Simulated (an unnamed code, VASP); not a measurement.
# ZnSe (Stilleite) in two plane-wave programs

One calculation is typed for both programs; each brings its own data sets. How far apart do they land? The cell is taken from a series of runs on this material, whose earlier steps may have relaxed, scaled, displaced or heated it; both programs get it as it stands.

Main program and level: unnamed code; plane waves, with VASP 6.6.1 beside it; LDA.

## Step 1: The starting structure

The structure is tetragonal, space group I-4m2 (No. 119). The conventional cell has a = 3.897 Å, b = 3.897 Å, c = 5.634 Å, α = 90.00°, β = 90.00°, γ = 90.00°. Nearest to Zn lie 4 Se at 2.40 Å. Nearest to Se lie 4 Zn at 2.40 Å. Farther neighbours and most contacts between anions are not listed.

As a file:

```cif
data_structure
_symmetry_space_group_name_H-M 'P 1'
_symmetry_Int_Tables_number 1
_cell_length_a 3.9407
_cell_length_b 3.9407
_cell_length_c 3.8973
_cell_angle_alpha 60.363
_cell_angle_beta 60.363
_cell_angle_gamma 59.273
_cell_volume 42.79
loop_
_atom_site_label
_atom_site_type_symbol
_atom_site_fract_x
_atom_site_fract_y
_atom_site_fract_z
_atom_site_occupancy
Zn1 Zn 0.00000 0.00000 0.00000 1
Se2 Se 0.75000 0.75000 0.75000 1
```

## Step 2: VASP: zone-centre phonons, LDA

Second derivatives magnify differences that forces hide, and they need a tight electronic threshold.

Lines of VASP's logs that name or quote its potential files are left out.

Input file INCAR:

```
SYSTEM = ZnSe
PREC = Accurate
ENCUT = 500
EDIFF = 1E-08
NELM = 120
ISMEAR = 0
SIGMA = 0.01
LREAL = .FALSE.
ALGO = Normal
GGA = CA
NBANDS = 15
LORBIT = 11
LWAVE = .FALSE.
LCHARG = .FALSE.
ISIF = 2
IBRION = 8
LEPSILON = .TRUE.
LASPH = .TRUE.
GGA_COMPAT = .FALSE.
EFERMI = MIDGAP
KPAR = 2
```

Input file POSCAR:

```
ZnSe
1.0
    0.0000000000      2.7558386713      2.8168511308
    2.7558386713      0.0000000000      2.8168511308
    2.7558386713      2.7558386713      0.0000000000
Zn Se
1 1
Direct
    0.0000000000      0.0000000000      0.0000000000
    0.7500000000      0.7500000000      0.7500000000
```

Input file KPOINTS:

```
Automatic mesh
0
Gamma
12 12 12
0 0 0
```

The projector-augmented-wave data sets are Zn and Se (LDA family, release 64).

Run with:

```console
> mpirun -np 2 vasp_std
```

Numbers of over 12 decimals in the logs are rounded to 6 here.

The program printed:

```text
[banner, memory and clock lines left out]
running    2 mpi-ranks, on    1 nodes
 distrk:  each k-point on    1 cores,    2 groups
 distr:  one band on    1 cores,    1 groups

 POSCAR found type information on POSCAR ZnSe
 POSCAR found :  2 types and       2 ions
 LDA part: xc-table for (Slater(with rela. corr.)+CA(PZ))
 , standard interpolation
 POSCAR, INCAR and KPOINTS ok, starting setup
 FFT: planning ... GRIDC
 FFT: planning ... GRID_SOFT
 FFT: planning ... GRID
 WAVECAR not read
 entering main loop
       N       E                     dE             d eps       ncg     rms          rms(c)
DAV:   1     0.860466793042E+02    0.86047E+02   -0.87814E+03  4890   0.137E+03
DAV:   2    -0.217658984706E+01   -0.88223E+02   -0.83339E+02  5380   0.260E+02
DAV:   3    -0.763599555796E+01   -0.54594E+01   -0.54368E+01  6010   0.643E+01
DAV:   4    -0.768249931849E+01   -0.46504E-01   -0.46497E-01  5905   0.634E+00
DAV:   5    -0.768273190881E+01   -0.23259E-03   -0.23259E-03  6171   0.412E-01    0.538E+00
DAV:   6    -0.740104604984E+01    0.28169E+00   -0.59515E-01  6999   0.275E+01    0.405E+00
DAV:   7    -0.737446852088E+01    0.26578E-01   -0.16843E-01  5877   0.417E+00    0.167E+00
DAV:   8    -0.737001322532E+01    0.44553E-02   -0.36351E-03  7273   0.852E-01    0.431E-01
DAV:   9    -0.736944601963E+01    0.56721E-03   -0.96582E-04  5975   0.268E-01    0.595E-02
DAV:  10    -0.736946401439E+01   -0.17995E-04   -0.12598E-04  6176   0.124E-01    0.195E-02
DAV:  11    -0.736945594262E+01    0.80718E-05   -0.17077E-05  7419   0.678E-02    0.475E-03
DAV:  12    -0.736945597011E+01   -0.27488E-07   -0.28012E-06  5884   0.128E-02    0.126E-03
DAV:  13    -0.736945599467E+01   -0.24557E-07   -0.10584E-07  6213   0.265E-03    0.480E-04
DAV:  14    -0.736945599577E+01   -0.11032E-08   -0.10264E-09  3516   0.450E-04
   1 F= -.73694560E+01 E0= -.73694560E+01  d E =0.000000E+00
 Linear response reoptimize wavefunctions to high precision
DAV:   1    -0.736945599474E+01    0.10318E-08   -0.15384E-09  4629   0.777E-04
DAV:   2    -0.736945599482E+01   -0.79581E-10   -0.44238E-10  2977   0.152E-04
 Linear response G [H, r] |phi>, progress :
  Direction:   1
       N       E                     dE             d eps       ncg     rms
RMM:   1    -0.509516768825E+02   -0.50952E+02    0.19078E+02  8024   0.708E+01
RMM:   2    -0.531906594697E+02   -0.22390E+01   -0.96732E+00  8345   0.237E+01
RMM:   3    -0.533473073904E+02   -0.15665E+00   -0.38528E-01  8768   0.495E+00
RMM:   4    -0.533590109264E+02   -0.11704E-01   -0.24522E-02  9216   0.976E-01
RMM:   5    -0.533591597669E+02   -0.14884E-03   -0.21379E-03  9383   0.248E-01
RMM:   6    -0.533591885443E+02   -0.28777E-04   -0.10900E-04  9477   0.678E-02
RMM:   7    -0.533591980105E+02   -0.94662E-05    0.16615E-05  9471   0.213E-02
RMM:   8    -0.533591999254E+02   -0.19150E-05    0.34920E-05  8388   0.725E-03
RMM:   9    -0.533592014368E+02   -0.15113E-05    0.12354E-05  7531   0.264E-03
RMM:  10    -0.533592025717E+02   -0.11349E-05    0.35023E-05  6895   0.113E-03
RMM:  11    -0.533592030858E+02   -0.51405E-06    0.61543E-07  6147   0.557E-04
RMM:  12    -0.533592030577E+02    0.28096E-07    0.65852E-05  5509   0.368E-04
RMM:  13    -0.533592028859E+02    0.17177E-06    0.15461E-05  5021   0.292E-04
RMM:  14    -0.533592032487E+02   -0.36276E-06    0.65369E-05  4571   0.270E-04
RMM:  15    -0.533592040872E+02   -0.83855E-06    0.69385E-06  4260   0.257E-04
RMM:  16    -0.533592046896E+02   -0.60235E-06    0.55852E-05  3980   0.258E-04
RMM:  17    -0.533592042497E+02    0.43988E-06   -0.77119E-07  3763   0.256E-04
 Linear response G [H, r] |phi>, progress :
  Direction:   2
       N       E                     dE             d eps       ncg     rms
RMM:   1    -0.473097299721E+02   -0.47310E+02    0.21205E+02  7911   0.715E+01
RMM:   2    -0.504628620761E+02   -0.31531E+01   -0.86810E+00  8286   0.228E+01
RMM:   3    -0.506078477699E+02   -0.14499E+00   -0.33218E-01  8678   0.456E+00
RMM:   4    -0.506158879859E+02   -0.80402E-02   -0.20959E-02  9262   0.923E-01
RMM:   5    -0.506160987275E+02   -0.21074E-03   -0.12516E-03  9286   0.230E-01
RMM:   6    -0.506161717957E+02   -0.73068E-04   -0.10087E-04  9492   0.626E-02
RMM:   7    -0.506161832813E+02   -0.11486E-04   -0.18036E-05  9372   0.199E-02
RMM:   8    -0.506161876696E+02   -0.43883E-05    0.19199E-07  8359   0.680E-03
RMM:   9    -0.506161865022E+02    0.11674E-05   -0.13856E-04  7382   0.263E-03
RMM:  10    -0.506161853018E+02    0.12004E-05   -0.12297E-04  6821   0.121E-03
RMM:  11    -0.506161857010E+02   -0.39916E-06   -0.17223E-04  6029   0.694E-04
RMM:  12    -0.506161857292E+02   -0.28204E-07   -0.13808E-04  5501   0.520E-04
RMM:  13    -0.506161853884E+02    0.34078E-06   -0.25771E-04  4983   0.453E-04
RMM:  14    -0.506161838657E+02    0.15227E-05   -0.13204E-04  4593   0.438E-04
RMM:  15    -0.506161834879E+02    0.37775E-06   -0.22671E-04  4236   0.421E-04
[...]
RMM:   5    -0.836394325864E+00   -0.18765E-06   -0.89769E-06  8697   0.736E-03
RMM:   6    -0.836394369830E+00   -0.43966E-07   -0.17495E-06  7209   0.243E-03
RMM:   7    -0.836394390013E+00   -0.20183E-07   -0.27907E-07  5614   0.939E-04
RMM:   8    -0.836394389325E+00    0.68748E-09   -0.48370E-08  5568   0.363E-04
 change of polarisation eV/A/(eV/A) component  3 :     0.617    -0.397     1.673
[...]
Direction:   3
       N       E                     dE             d eps       ncg     rms          rms(c)
RMM:   1    -0.780339007602E+00   -0.78034E+00   -0.31785E+00 11305   0.364E+00
RMM:   2    -0.836051595314E+00   -0.55713E-01   -0.13519E-02 14740   0.695E-01    0.138E+00
RMM:   3    -0.795837620493E+00    0.40214E-01   -0.24841E-02 14267   0.869E-01    0.738E-01
RMM:   4    -0.808462964875E+00   -0.12625E-01   -0.27526E-02 14823   0.877E-01    0.141E-01
RMM:   5    -0.815931633760E+00   -0.74687E-02   -0.11626E-03 14812   0.186E-01    0.276E-02
RMM:   6    -0.816689230988E+00   -0.75760E-03   -0.59050E-05 14169   0.470E-02    0.156E-02
RMM:   7    -0.816921334538E+00   -0.23210E-03   -0.57252E-06 14898   0.137E-02    0.119E-03
RMM:   8    -0.816935544576E+00   -0.14210E-04   -0.60936E-07 14724   0.267E-03    0.819E-04
RMM:   9    -0.816933230154E+00    0.23144E-05   -0.16391E-07 15342   0.929E-04    0.936E-05
RMM:  10    -0.816935223542E+00   -0.19934E-05   -0.34700E-08 12499   0.255E-04    0.482E-05
RMM:  11    -0.816935930775E+00   -0.70723E-06   -0.79354E-09 11263   0.122E-04    0.126E-05
RMM:  12    -0.816935769345E+00    0.16143E-06    0.78467E-09  5999   0.568E-05    0.442E-06
 change of polarisation eV/A/(eV/A) component  3 :     0.511     0.063     1.547
 dielectric tensor                  component  3 :     2.163     0.265     7.541
 Linear response DOF=           4
 Linear response progress:
  Degree of freedom:   1/  4
       N       E                     dE             d eps       ncg     rms          rms(c)
RMM:   1    -0.212829602945E+00   -0.21283E+00   -0.70211E-03 19990   0.208E+00
RMM:   2    -0.210982901928E+00    0.18467E-02   -0.25312E-03 22718   0.394E-01    0.904E-02
RMM:   3    -0.210751508029E+00    0.23139E-03   -0.38611E-05 25929   0.492E-02    0.543E-02
RMM:   4    -0.210471244795E+00    0.28026E-03   -0.17377E-05 26692   0.291E-02    0.283E-03
RMM:   5    -0.210489153123E+00   -0.17908E-04   -0.60431E-07 27547   0.545E-03    0.827E-04
RMM:   6    -0.210487722828E+00    0.14303E-05   -0.49365E-08 27940   0.104E-03    0.326E-04
RMM:   7    -0.210487508591E+00    0.21424E-06   -0.70728E-09 27740   0.316E-04    0.342E-05
RMM:   8    -0.210487192159E+00    0.31643E-06   -0.16955E-09 27563   0.102E-04    0.113E-05
RMM:   9    -0.210487198087E+00   -0.59285E-08    0.33511E-10 28465   0.356E-05    0.390E-06
 first order change of Fermi-energy  -0.70155E-05
 force on displaced ion       1 direction 1 :  -6.492  -0.000   0.000
 Born effective charge ion    1 direction 1 :   1.933   0.000   0.000
 Linear response progress:
  Degree of freedom:   2/  4
       N       E                     dE             d eps       ncg     rms          rms(c)
RMM:   1    -0.212862931183E+00   -0.21286E+00   -0.70038E-03 11791   0.207E+00
RMM:   2    -0.211111569917E+00    0.17514E-02   -0.25350E-03 13358   0.390E-01    0.920E-02
RMM:   3    -0.210880419936E+00    0.23115E-03   -0.36775E-05 15147   0.488E-02    0.551E-02
RMM:   4    -0.210601790993E+00    0.27863E-03   -0.16779E-05 15637   0.285E-02    0.277E-03
RMM:   5    -0.210619696469E+00   -0.17905E-04   -0.57956E-07 16082   0.535E-03    0.732E-04
RMM:   6    -0.210618528994E+00    0.11675E-05   -0.38577E-08 16354   0.100E-03    0.321E-04
RMM:   7    -0.210618168844E+00    0.36015E-06   -0.74039E-09 16106   0.302E-04    0.387E-05
RMM:   8    -0.210617841208E+00    0.32764E-06   -0.96174E-10 16134   0.101E-04    0.107E-05
RMM:   9    -0.210617843491E+00   -0.22833E-08   -0.16404E-10 16672   0.353E-05    0.427E-06
 first order change of Fermi-energy  -0.57089E+00
 force on displaced ion       1 direction 3 :   0.000   0.000  -6.589
 Born effective charge ion    1 direction 3 :   0.000   0.000   2.000
 Linear response progress:
  Degree of freedom:   3/  4
       N       E                     dE             d eps       ncg     rms          rms(c)
RMM:   1    -0.824683976671E-01   -0.82468E-01    0.10423E-01 34709   0.177E+00
RMM:   2    -0.818056604526E-01    0.66274E-03   -0.32302E-03 22530   0.516E-01    0.122E-01
RMM:   3    -0.819823008217E-01   -0.17664E-03   -0.18367E-04 25217   0.106E-01    0.670E-02
RMM:   4    -0.822756900136E-01   -0.29339E-03   -0.41239E-05 25444   0.452E-02    0.821E-03
RMM:   5    -0.822830858151E-01   -0.73958E-05   -0.13092E-06 25760   0.877E-03    0.397E-03
RMM:   6    -0.822738797450E-01    0.92061E-05   -0.98429E-08 25568   0.228E-03    0.165E-03
RMM:   7    -0.822697703762E-01    0.41094E-05   -0.47582E-08 25737   0.861E-04    0.303E-04
RMM:   8    -0.822716949785E-01   -0.19246E-05   -0.81739E-09 26482   0.279E-04    0.405E-05
RMM:   9    -0.822718369670E-01   -0.14199E-06   -0.32703E-09 26690   0.884E-05    0.112E-05
RMM:  10    -0.822717450959E-01    0.91871E-07   -0.13279E-09 26595   0.226E-05    0.335E-06
RMM:  11    -0.822717536606E-01   -0.85647E-08   -0.13937E-09 23470   0.894E-06    0.196E-06
 first order change of Fermi-energy   0.53828E-04
 force on displaced ion       2 direction 1 :  -6.498   0.000  -0.000
 Born effective charge ion    2 direction 1 :  -1.938   0.000   0.000
 Linear response progress:
  Degree of freedom:   4/  4
       N       E                     dE             d eps       ncg     rms          rms(c)
RMM:   1    -0.825286486578E-01   -0.82529E-01    0.10712E-01 20018   0.178E+00
RMM:   2    -0.819412178642E-01    0.58743E-03   -0.32232E-03 13386   0.508E-01    0.124E-01
RMM:   3    -0.821235721080E-01   -0.18235E-03   -0.18389E-04 14745   0.105E-01    0.681E-02
RMM:   4    -0.824247975030E-01   -0.30123E-03   -0.45136E-05 14908   0.466E-02    0.847E-03
RMM:   5    -0.824298953664E-01   -0.50979E-05   -0.16813E-06 15001   0.938E-03    0.402E-03
RMM:   6    -0.824209564679E-01    0.89389E-05   -0.12094E-07 14958   0.247E-03    0.184E-03
RMM:   7    -0.824163552815E-01    0.46012E-05   -0.29755E-08 15034   0.947E-04    0.363E-04
RMM:   8    -0.824184705607E-01   -0.21153E-05   -0.64968E-09 15426   0.313E-04    0.516E-05
RMM:   9    -0.824186447308E-01   -0.17417E-06   -0.13382E-09 15672   0.979E-05    0.138E-05
RMM:  10    -0.824185496229E-01    0.95108E-07    0.89110E-11 15621   0.233E-05    0.438E-06
RMM:  11    -0.824185624293E-01   -0.12806E-07   -0.23689E-10 13653   0.864E-06    0.216E-06
RMM:  12    -0.824185672094E-01   -0.47802E-08   -0.11776E-10  8995   0.408E-06    0.223E-07
 first order change of Fermi-energy   0.57151E+00
 force on displaced ion       2 direction 3 :  -0.000  -0.000  -6.630
 Born effective charge ion    2 direction 3 :   0.000   0.000  -2.005
 Born effective charges drift removed
 Linear response finished
```

From OUTCAR (step 2):

```text
ion  position               nearest neighbor table
   1  0.000  0.000  0.000-   2 2.40   2 2.40   2 2.40   2 2.40
   2  0.750  0.750  0.750-   1 2.40   1 2.40   1 2.40   1 2.40

  LATTYP: Found a body centered tetragonal cell.
 ALAT       =     3.8973444247
 C/A-ratio  =     1.4455233225

 Subroutine GETGRP returns: Found  8 space group operations
 (whereof  8 operations were pure point group operations)

The static configuration has the point symmetry D_2d.

 Found    163 irreducible k-points:

   k-points           NKPTS =    163   k-points in BZ     NKDIM =    163   number of bands    NBANDS=     15

   dimension x,y,z NGX =    30 NGY =   30 NGZ =   28
   dimension x,y,z NGXF=    60 NGYF=   60 NGZF=   56

   ENCUT  =  500.0 eV  36.75 Ry    6.06 a.u.   7.18  7.18  7.11*2*pi/ulx,y,z

   NELECT =      18.0000    total number of electrons

 k-points in reciprocal lattice and weights: Automatic mesh
   0.00000000  0.00000000  0.00000000       0.001
   0.08333333  0.00000000  0.00000000       0.005
   0.16666667  0.00000000  0.00000000       0.005
   0.25000000  0.00000000  0.00000000       0.005
   0.33333333  0.00000000  0.00000000       0.005
   0.41666667  0.00000000  0.00000000       0.005
   0.50000000  0.00000000  0.00000000       0.002
   0.08333333  0.08333333  0.00000000       0.001
   0.16666667  0.08333333  0.00000000       0.005
[...]
-0.33333333  0.16666667  0.50000000       0.002
  -0.25000000  0.25000000  0.50000000       0.001

 average (electrostatic) potential at core
       1 -37.8045       2 -61.7467

  Total        0.3377612      0.3377612      0.1064497      0.0000000     -0.0000000      0.0000000
  in kB       12.6479140     12.6479140      3.9861488      0.0000000     -0.0000000      0.0000000
  external PRESSURE =       9.7606589 kB  Pullay stress =       0.0000000 kB

  energy-cutoff  :      500.00
  volume of cell :       42.79
      direct lattice vectors                 reciprocal lattice vectors
     0.000000000  2.755838671  2.816851131    -0.181432972  0.181432972  0.177503168
     2.755838671  0.000000000  2.816851131     0.181432972 -0.181432972  0.177503168
     2.755838671  2.755838671  0.000000000     0.181432972  0.181432972 -0.177503168

 POSITION                                       TOTAL-FORCE (eV/Angst)
 -----------------------------------------------------------------------------------
      0.00000      0.00000      0.00000         0.000000      0.000000      0.000000
      4.13376      4.13376      4.22528        -0.000000     -0.000000     -0.000000
 -----------------------------------------------------------------------------------
    total drift:                                0.000005      0.000005      0.000003

 MACROSCOPIC STATIC DIELECTRIC TENSOR (including local field effects in DFT)
 ------------------------------------------------------
           7.477912     0.000000     0.000000
          -0.000000     7.477912     0.000000
           0.000000     0.000000     7.541436
 ------------------------------------------------------

 PIEZOELECTRIC TENSOR (including local field effects)  for field in x, y, z        (C/m^2)
          XX          YY          ZZ          XY          YZ          ZX
  --------------------------------------------------------------------------------
  x     0.00000    -0.00000    -0.00000     0.00000     0.68818     0.00000
  y    -0.00000    -0.00000    -0.00000     0.00000     0.00000     0.68818
  z     0.00000     0.00000     0.00000     0.66321     0.00000     0.00000

 BORN EFFECTIVE CHARGES (including local field effects) (in |e|, cummulative output)
 ---------------------------------------------------------------------------------
 ion    1
    1     1.93581     0.00000     0.00000
    2    -0.00000     1.93581     0.00000
    3     0.00000     0.00000     2.00261
 ion    2
    1    -1.93581     0.00000     0.00000
    2     0.00000    -1.93581     0.00000
    3     0.00000     0.00000    -2.00261

 Eigenvectors and eigenvalues of the dynamical matrix
 ----------------------------------------------------

   1 f  =    6.719262 THz    42.218367 2PiTHz  224.130449 cm-1    27.788621 meV
             X         Y         Z           dx          dy          dz
      0.000000  0.000000  0.000000     0.000000    0.000000   -0.738544
      4.133758  4.133758  4.225277    -0.000000   -0.000000    0.674206

   2 f  =    6.661714 THz    41.856782 2PiTHz  222.210853 cm-1    27.550622 meV
             X         Y         Z           dx          dy          dz
      0.000000  0.000000  0.000000    -0.000000   -0.739457   -0.000000
      4.133758  4.133758  4.225277     0.000000    0.673204    0.000000

   3 f  =    6.661714 THz    41.856782 2PiTHz  222.210853 cm-1    27.550622 meV
             X         Y         Z           dx          dy          dz
      0.000000  0.000000  0.000000     0.739457   -0.000000    0.000000
      4.133758  4.133758  4.225277    -0.673204    0.000000    0.000000

   4 f/i=    0.001389 THz     0.008729 2PiTHz    0.046340 cm-1     0.005745 meV
             X         Y         Z           dx          dy          dz
      0.000000  0.000000  0.000000    -0.514749    0.433863    0.000000
      4.133758  4.133758  4.225277    -0.565408    0.476561    0.000000

   5 f/i=    0.001389 THz     0.008729 2PiTHz    0.046340 cm-1     0.005745 meV
             X         Y         Z           dx          dy          dz
      0.000000  0.000000  0.000000     0.433863    0.514749    0.000000
      4.133758  4.133758  4.225277     0.476561    0.565408    0.000000

   6 f/i=    0.010507 THz     0.066021 2PiTHz    0.350492 cm-1     0.043455 meV
             X         Y         Z           dx          dy          dz
      0.000000  0.000000  0.000000    -0.000000   -0.000000    0.674206
      4.133758  4.133758  4.225277    -0.000000   -0.000000    0.738544

 MACROSCOPIC STATIC DIELECTRIC TENSOR IONIC CONTRIBUTION
 ------------------------------------------------------
           2.440066     0.000000    -0.000000
           0.000000     2.440066    -0.000000
          -0.000000    -0.000000     2.566156
 ------------------------------------------------------

 ELASTIC MODULI CONTR FROM IONIC RELAXATION (kBar)
 Direction    XX          YY          ZZ          XY          YZ          ZX
 --------------------------------------------------------------------------------
 XX           0.0000      0.0000      0.0000      0.0000      0.0000      0.0000
 YY           0.0000      0.0000      0.0000      0.0000      0.0000      0.0000
 ZZ           0.0000      0.0000      0.0000      0.0000      0.0000      0.0000
 XY           0.0000      0.0000      0.0000   -255.5284      0.0000      0.0000
 YZ           0.0000      0.0000      0.0000      0.0000   -251.5289     -0.0000
 ZX           0.0000      0.0000      0.0000      0.0000     -0.0000   -236.0539
 --------------------------------------------------------------------------------

 PIEZOELECTRIC TENSOR IONIC CONTR  for field in x, y, z        (C/m^2)
          XX          YY          ZZ          XY          YZ          ZX
  --------------------------------------------------------------------------------
  x     0.00000     0.00000     0.00000     0.00000    -0.73717    -0.00000
  y     0.00000     0.00000     0.00000     0.00000    -0.00000    -0.71413
  z     0.00000     0.00000     0.00000    -0.76196     0.00000     0.00000
```

[end of part 1 of 2]

[Lines on the potential files, build, host, timing and source positions are cut from VASP's logs without a mark.]

[Logs are printed without paths, hosts, clocks, repeated set-up lines and the standing remarks that a program may print on its own settings, such as how far it seeks lower states.]

[Hosts, paths, dates, database ids (printed as entryN), source tags and the programs' standing remarks are cut or masked in the printed files.]

[VASP runs that did not converge can be left out without a line of their own.]
